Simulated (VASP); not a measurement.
# Rb3Na (Pm-3m) in VASP: settings compared, part 3 of 3

VASP 6.6.1. The steps go on from the part before.

**6. Relaxation of cell and atoms, BLYP+D3(BJ)**

This run uses another cell than the first one, of 77.25 Å³/atom, 1.153 times its volume.

The input, INCAR:

```
SYSTEM = Rb3Na
  PREC = Accurate
  ENCUT = 600
  EDIFF = 1E-6
  ISMEAR = 1
  SIGMA = 0.1
  LREAL = .False.
  LASPH = .True.
  NELM = 100
  ALGO = Normal
  ISIF = 3
  LWAVE = .False.
  LCHARG = .False.
  GGA = B5
  ALDAX = 1.0
  AGGAX = 1.0
  AGGAC = 1.0
  ALDAC = 0.0
  IVDW = 12
  VDW_S6 = 1.0
  VDW_S8 = 2.6996
  VDW_A1 = 0.4298
  VDW_A2 = 4.2359
  IBRION = 2
  NSW = 80
  EDIFFG = -0.03
```

The input, KPOINTS:

```
Automatic mesh
0
Gamma
  3 3 3
  0 0 0
```

The input, POSCAR:

```
Rb3Na
1.0
    6.7605978500      0.0000000000      0.0000000000
    0.0000000000      6.7605978500      0.0000000000
    0.0000000000      0.0000000000      6.7605978500
Rb Na
3 1
Direct
    0.0000000000      0.5000000000      0.5000000000
    0.5000000000      0.0000000000      0.5000000000
    0.5000000000      0.5000000000      0.0000000000
    0.0000000000      0.0000000000      0.0000000000
```

Potentials or basis: VASP PAW PBE potentials, release 64 (Rb_sv, Na_pv).

Started as:

```sh
$ cat potpaw_PBE.64/Rb_sv/POTCAR potpaw_PBE.64/Na_pv/POTCAR > POTCAR
$ mpirun -np 1 vasp_std > vasp.out
```

Wall time 5.8 min (1 thread of Intel Xeon 6975P-C, shared host); peak memory 0.43 GiB.

It converged, with:

```
Free energy                            : -3.7136 eV
Relaxed volume                         : 66.23 Å³/atom
Relaxed cell                           : a = 6.422 Å, b = 6.422 Å, c = 6.422 Å, α = 90.00°, β = 90.00°, γ = 90.00°
Space group after relaxing (to 0.05 Å) : Pm-3m (No. 221)
Energy gained by relaxing              : 16.4 meV/atom
Ionic steps                            : 4
Pressure after relaxing                : 0.0 GPa
Band gap on the k mesh                 : zero (band 17 reaches 0.99 eV, above the bottom of band 18 at 0.82 eV)
Dispersion energy per atom             : -0.318 eV
```

Step by step:
```tsv
step	energy change (eV)	largest force (eV/Å)	pressure (GPa)	volume (Å³)
1	0.0000	0.0000	-0.45	309.00
2	-0.0240	0.0000	-0.37	299.49
3	-0.0641	0.0000	-0.09	272.14
4	-0.0655	0.0000	0.02	264.90
```

Final structure:
```yaml
crystal:
  lattice:
    - [6.42238, 0.00000, 0.00000]
    - [0.00000, 6.42238, 0.00000]
    - [0.00000, 0.00000, 6.42238]
  atoms:
    - { symbol: Rb, position: [0.00000, 0.50000, 0.50000] }
    - { symbol: Rb, position: [0.50000, 0.00000, 0.50000] }
    - { symbol: Rb, position: [0.50000, 0.50000, 0.00000] }
    - { symbol: Na, position: [0.00000, 0.00000, 0.00000] }
```

Levels at points of the mesh, in eV from the Fermi level:
```csv
k point,band 14,band 15,band 16,band 17,band 18,band 19,band 20,band 21
"(0.00, 0.00, 0.00)",-12.98,-12.98,-2.28,0.21,1.20,1.20,1.82,1.82
```

Caveat: the PAW data sets were made with another functional, which shifts forces and pressure a little; pairwise dispersion overbinds metals, which lowers pressure and volume.

**7. Relaxation of cell and atoms, PBEsol+D3(BJ)**

This run uses another cell than the first one, of 77.25 Å³/atom, 1.153 times its volume.

The input, INCAR:

```
ALGO = Normal
EDIFF = 1E-6
EDIFFG = -0.03
ENCUT = 600
GGA = PS
IBRION = 2
ISIF = 3
ISMEAR = 1
IVDW = 12
LASPH = True
LCHARG = False
LREAL = False
LWAVE = False
NELM = 60
NSW = 80
PREC = Accurate
SIGMA = 0.1
```

The input, KPOINTS:

```
k-points
0
Gamma
  3 3 3
```

POSCAR is that of step 6.

Potentials or basis: VASP PAW PBE potentials, release 64 (Rb_sv, Na_pv).

Started as:

```sh
$ cat potpaw_PBE.64/Rb_sv/POTCAR potpaw_PBE.64/Na_pv/POTCAR > POTCAR
$ mpirun -np 1 vasp_std > vasp.out
```

OUTCAR:

```text
EDIFF = 1E-6
   EDIFFG = -0.03
   ENCUT = 600
   GGA = PS
   IBRION = 2
   ISIF = 3
   ISMEAR = 1
   IVDW = 12
   LASPH = True
   LREAL = False
   NELM = 60
   NSW = 80
   PREC = Accurate
 IVDW          = 12

 ion  position               nearest neighbor table
   1  0.000  0.500  0.500-   2 4.78   3 4.78   3 4.78   2 4.78   2 4.78   3 4.78   3 4.78   2 4.78

   2  0.500  0.000  0.500-   1 4.78   3 4.78   3 4.78   1 4.78   3 4.78   3 4.78   1 4.78   1 4.78

   3  0.500  0.500  0.000-   1 4.78   2 4.78   1 4.78   2 4.78   2 4.78   2 4.78   1 4.78   1 4.78

   4  0.000  0.000  0.000-

  LATTYP: Found a simple cubic cell.
 ALAT       =     6.7605978500

  Lattice vectors:

 A1 = (   6.7605978500,   0.0000000000,   0.0000000000)
 A2 = (   0.0000000000,   6.7605978500,   0.0000000000)
 A3 = (   0.0000000000,   0.0000000000,   6.7605978500)

Analysis of symmetry for initial positions (statically):
=====================================================================
 Subroutine PRICEL returns:
 Original cell was already a primitive cell.

 Routine SETGRP: Setting up the symmetry group for a
 simple cubic supercell.

 Subroutine GETGRP returns: Found 48 space group operations
[... 9 lines left out ...]

 Routine SETGRP: Setting up the symmetry group for a
 simple cubic supercell.
[... 129 lines left out ...]

 number of electron      33.9999983 magnetization

 Free energy of the ion-electron system (eV)
  ---------------------------------------------------
  ext. energy  EPLUGINS =         0.00000000
  ---------------------------------------------------
  free energy    TOTEN  =        -4.20430403 eV

  energy without entropy =       -4.19293222  energy(sigma->0) =       -4.20051343

------------------------ aborting loop because EDIFF is reached ----------------------------------------

 Edisp (eV)   -0.49483

 E8    (eV) :    -0.3791
[... 33 lines left out ...]
--------------------------------------- Ionic step        2  -------------------------------------------

 number of electron      33.9999996 magnetization

 E-fermi :  -0.0583     XC(G=0):  -5.7474

 val. band max:       -0.0693135177   @ k =   0.3333   0.3333   0.0000
 cond. band min:      -0.0173899932   @ k =   0.3333   0.3333   0.3333
 fundamental gap:      0.0519235246
 Fermi energy:        -0.0582512531

 k-point     1 :       0.0000    0.0000    0.0000
  band No.  band energies     occupation
      1     -28.7667      2.00000
      2     -28.7572      2.00000
      3     -28.7572      2.00000
      4     -25.0508      2.00000
      5     -25.0508      2.00000
      6     -25.0508      2.00000
[... 210 lines left out ...]
--------------------------------------- Ionic step        5  -------------------------------------------

 number of electron      33.9999997 magnetization

 Free energy of the ion-electron system (eV)
  ---------------------------------------------------
  ext. energy  EPLUGINS =         0.00000000
  ---------------------------------------------------
  free energy    TOTEN  =        -4.19101693 eV

  energy without entropy =       -4.17899537  energy(sigma->0) =       -4.18700975

 E-fermi :   0.2034     XC(G=0):  -6.0343

 val. band max:        0.1947465584   @ k =   0.3333   0.3333   0.0000
 cond. band min:       0.2399734240   @ k =   0.3333   0.3333   0.3333
 fundamental gap:      0.0452268655
 Fermi energy:         0.2034113782

 k-point     1 :       0.0000    0.0000    0.0000
  band No.  band energies     occupation
      1     -28.4560      2.00000
      2     -28.4403      2.00000
      3     -28.4403      2.00000
      4     -24.6696      2.00000
      5     -24.6696      2.00000
      6     -24.6696      2.00000
[... 120 lines left out ...]
  FREE ENERGIE OF THE ION-ELECTRON SYSTEM (eV)
  ---------------------------------------------------
  free  energy   TOTEN  =        -4.7600028185 eV

  energy  without entropy=       -4.7479812569  energy(sigma->0) =       -4.75599563

 reached required accuracy - stopping structural energy minimisation
```

OSZICAR:

```text
N       E                     dE             d eps       ncg     rms          rms(c)
DAV:   1     0.286508866986E+03    0.28651E+03   -0.14761E+04   192   0.141E+03
DAV:   2     0.318477009664E+02   -0.25466E+03   -0.24823E+03   208   0.298E+02
DAV:   3    -0.289171350587E+01   -0.34739E+02   -0.34389E+02   272   0.102E+02
[... 48 lines left out ...]
DAV:   6    -0.419102356292E+01    0.14002E-04   -0.60469E-04   252   0.195E-01    0.103E-01
DAV:   7    -0.419101745466E+01    0.61083E-05   -0.26997E-04   193   0.149E-01    0.111E-02
DAV:   8    -0.419101896158E+01   -0.15069E-05   -0.95421E-06   257   0.153E-02    0.830E-03
DAV:   9    -0.419101712417E+01    0.18374E-05   -0.29451E-06   144   0.130E-02    0.228E-03
DAV:  10    -0.419101693496E+01    0.18921E-06   -0.93601E-08    84   0.227E-03
   5 F= -.47600028E+01 E0= -.47559956E+01  d E =-.608673E-01
```

It took 2.8 min on 1 thread of Intel Xeon 6975P-C, shared host; peak memory 0.43 GiB.

Results:

| Quantity | Value |
| --- | --- |
| Free energy | -4.7600 eV |
| Relaxed volume | 67.23 Å³/atom |
| Relaxed cell | a = 6.455 Å, b = 6.455 Å, c = 6.455 Å, α = 90.00°, β = 90.00°, γ = 90.00° |
| Space group after relaxing (to 0.05 Å) | Pm-3m (No. 221) |
| Energy gained by relaxing | 15.2 meV/atom |
| Ionic steps | 5 |
| Pressure after relaxing | 0.0 GPa |
| Band gap on the k mesh | zero (band 17 reaches 0.52 eV, above the bottom of band 18 at 0.19 eV) |
| Dispersion energy per atom | -0.142 eV |

Step by step:
```csv
step,energy change (eV),largest force (eV/Å),pressure (GPa),volume (Å³)
1,0.0000,0.0000,-0.42,309.00
2,-0.0219,0.0000,-0.36,300.02
3,-0.0541,0.0000,-0.16,280.61
4,-0.0326,0.0000,0.41,244.34
5,-0.0609,0.0000,-0.02,268.90
```

Final structure:
```
Rb Na
1.0
     6.45455    0.00000    0.00000
     0.00000    6.45455    0.00000
     0.00000    0.00000    6.45455
Rb Na
3 1
Direct
  0.00000 0.50000 0.50000
  0.50000 0.00000 0.50000
  0.50000 0.50000 0.00000
  0.00000 0.00000 0.00000
```

Caveat: the PAW data sets were made with another functional, which shifts forces and pressure a little; pairwise dispersion overbinds metals, which lowers pressure and volume.

**8. The runs side by side**

```csv
task,level,cell,cutoff (eV),gap on the mesh (eV),pressure (GPa),relaxed volume (Å³/atom)
single point,BLYP+D3(BJ),"a = 6.448 Å, 4 atoms",520,none,0.0,-
single point,PBEsol+D3(BJ),"a = 6.464 Å, 4 atoms",520,none,0.0,-
single point,PBEsol,"a = 6.630 Å, 4 atoms",520,none,0.0,-
relaxation of cell and atoms,PBEsol,"relaxed from a = 6.761 Å, 4 atoms",600,none,0.0,73.99
relaxation of cell and atoms,BLYP+D3(BJ),"relaxed from a = 6.761 Å, 4 atoms",600,none,0.0,66.23
relaxation of cell and atoms,PBEsol+D3(BJ),"relaxed from a = 6.761 Å, 4 atoms",600,none,0.0,67.23
```

Alike in all rows: potentials or basis VASP PAW PBE potentials, release 64 (Rb_sv, Na_pv); no spin polarisation; k mesh 3 × 3 × 3; smearing methfessel-paxton 0.1 eV.

Caveats: the PAW data sets were made with another functional, which shifts forces and pressure a little; pairwise dispersion overbinds metals, which lowers pressure and volume (some runs).

Absolute energies hang on the potentials; compare differences alone.
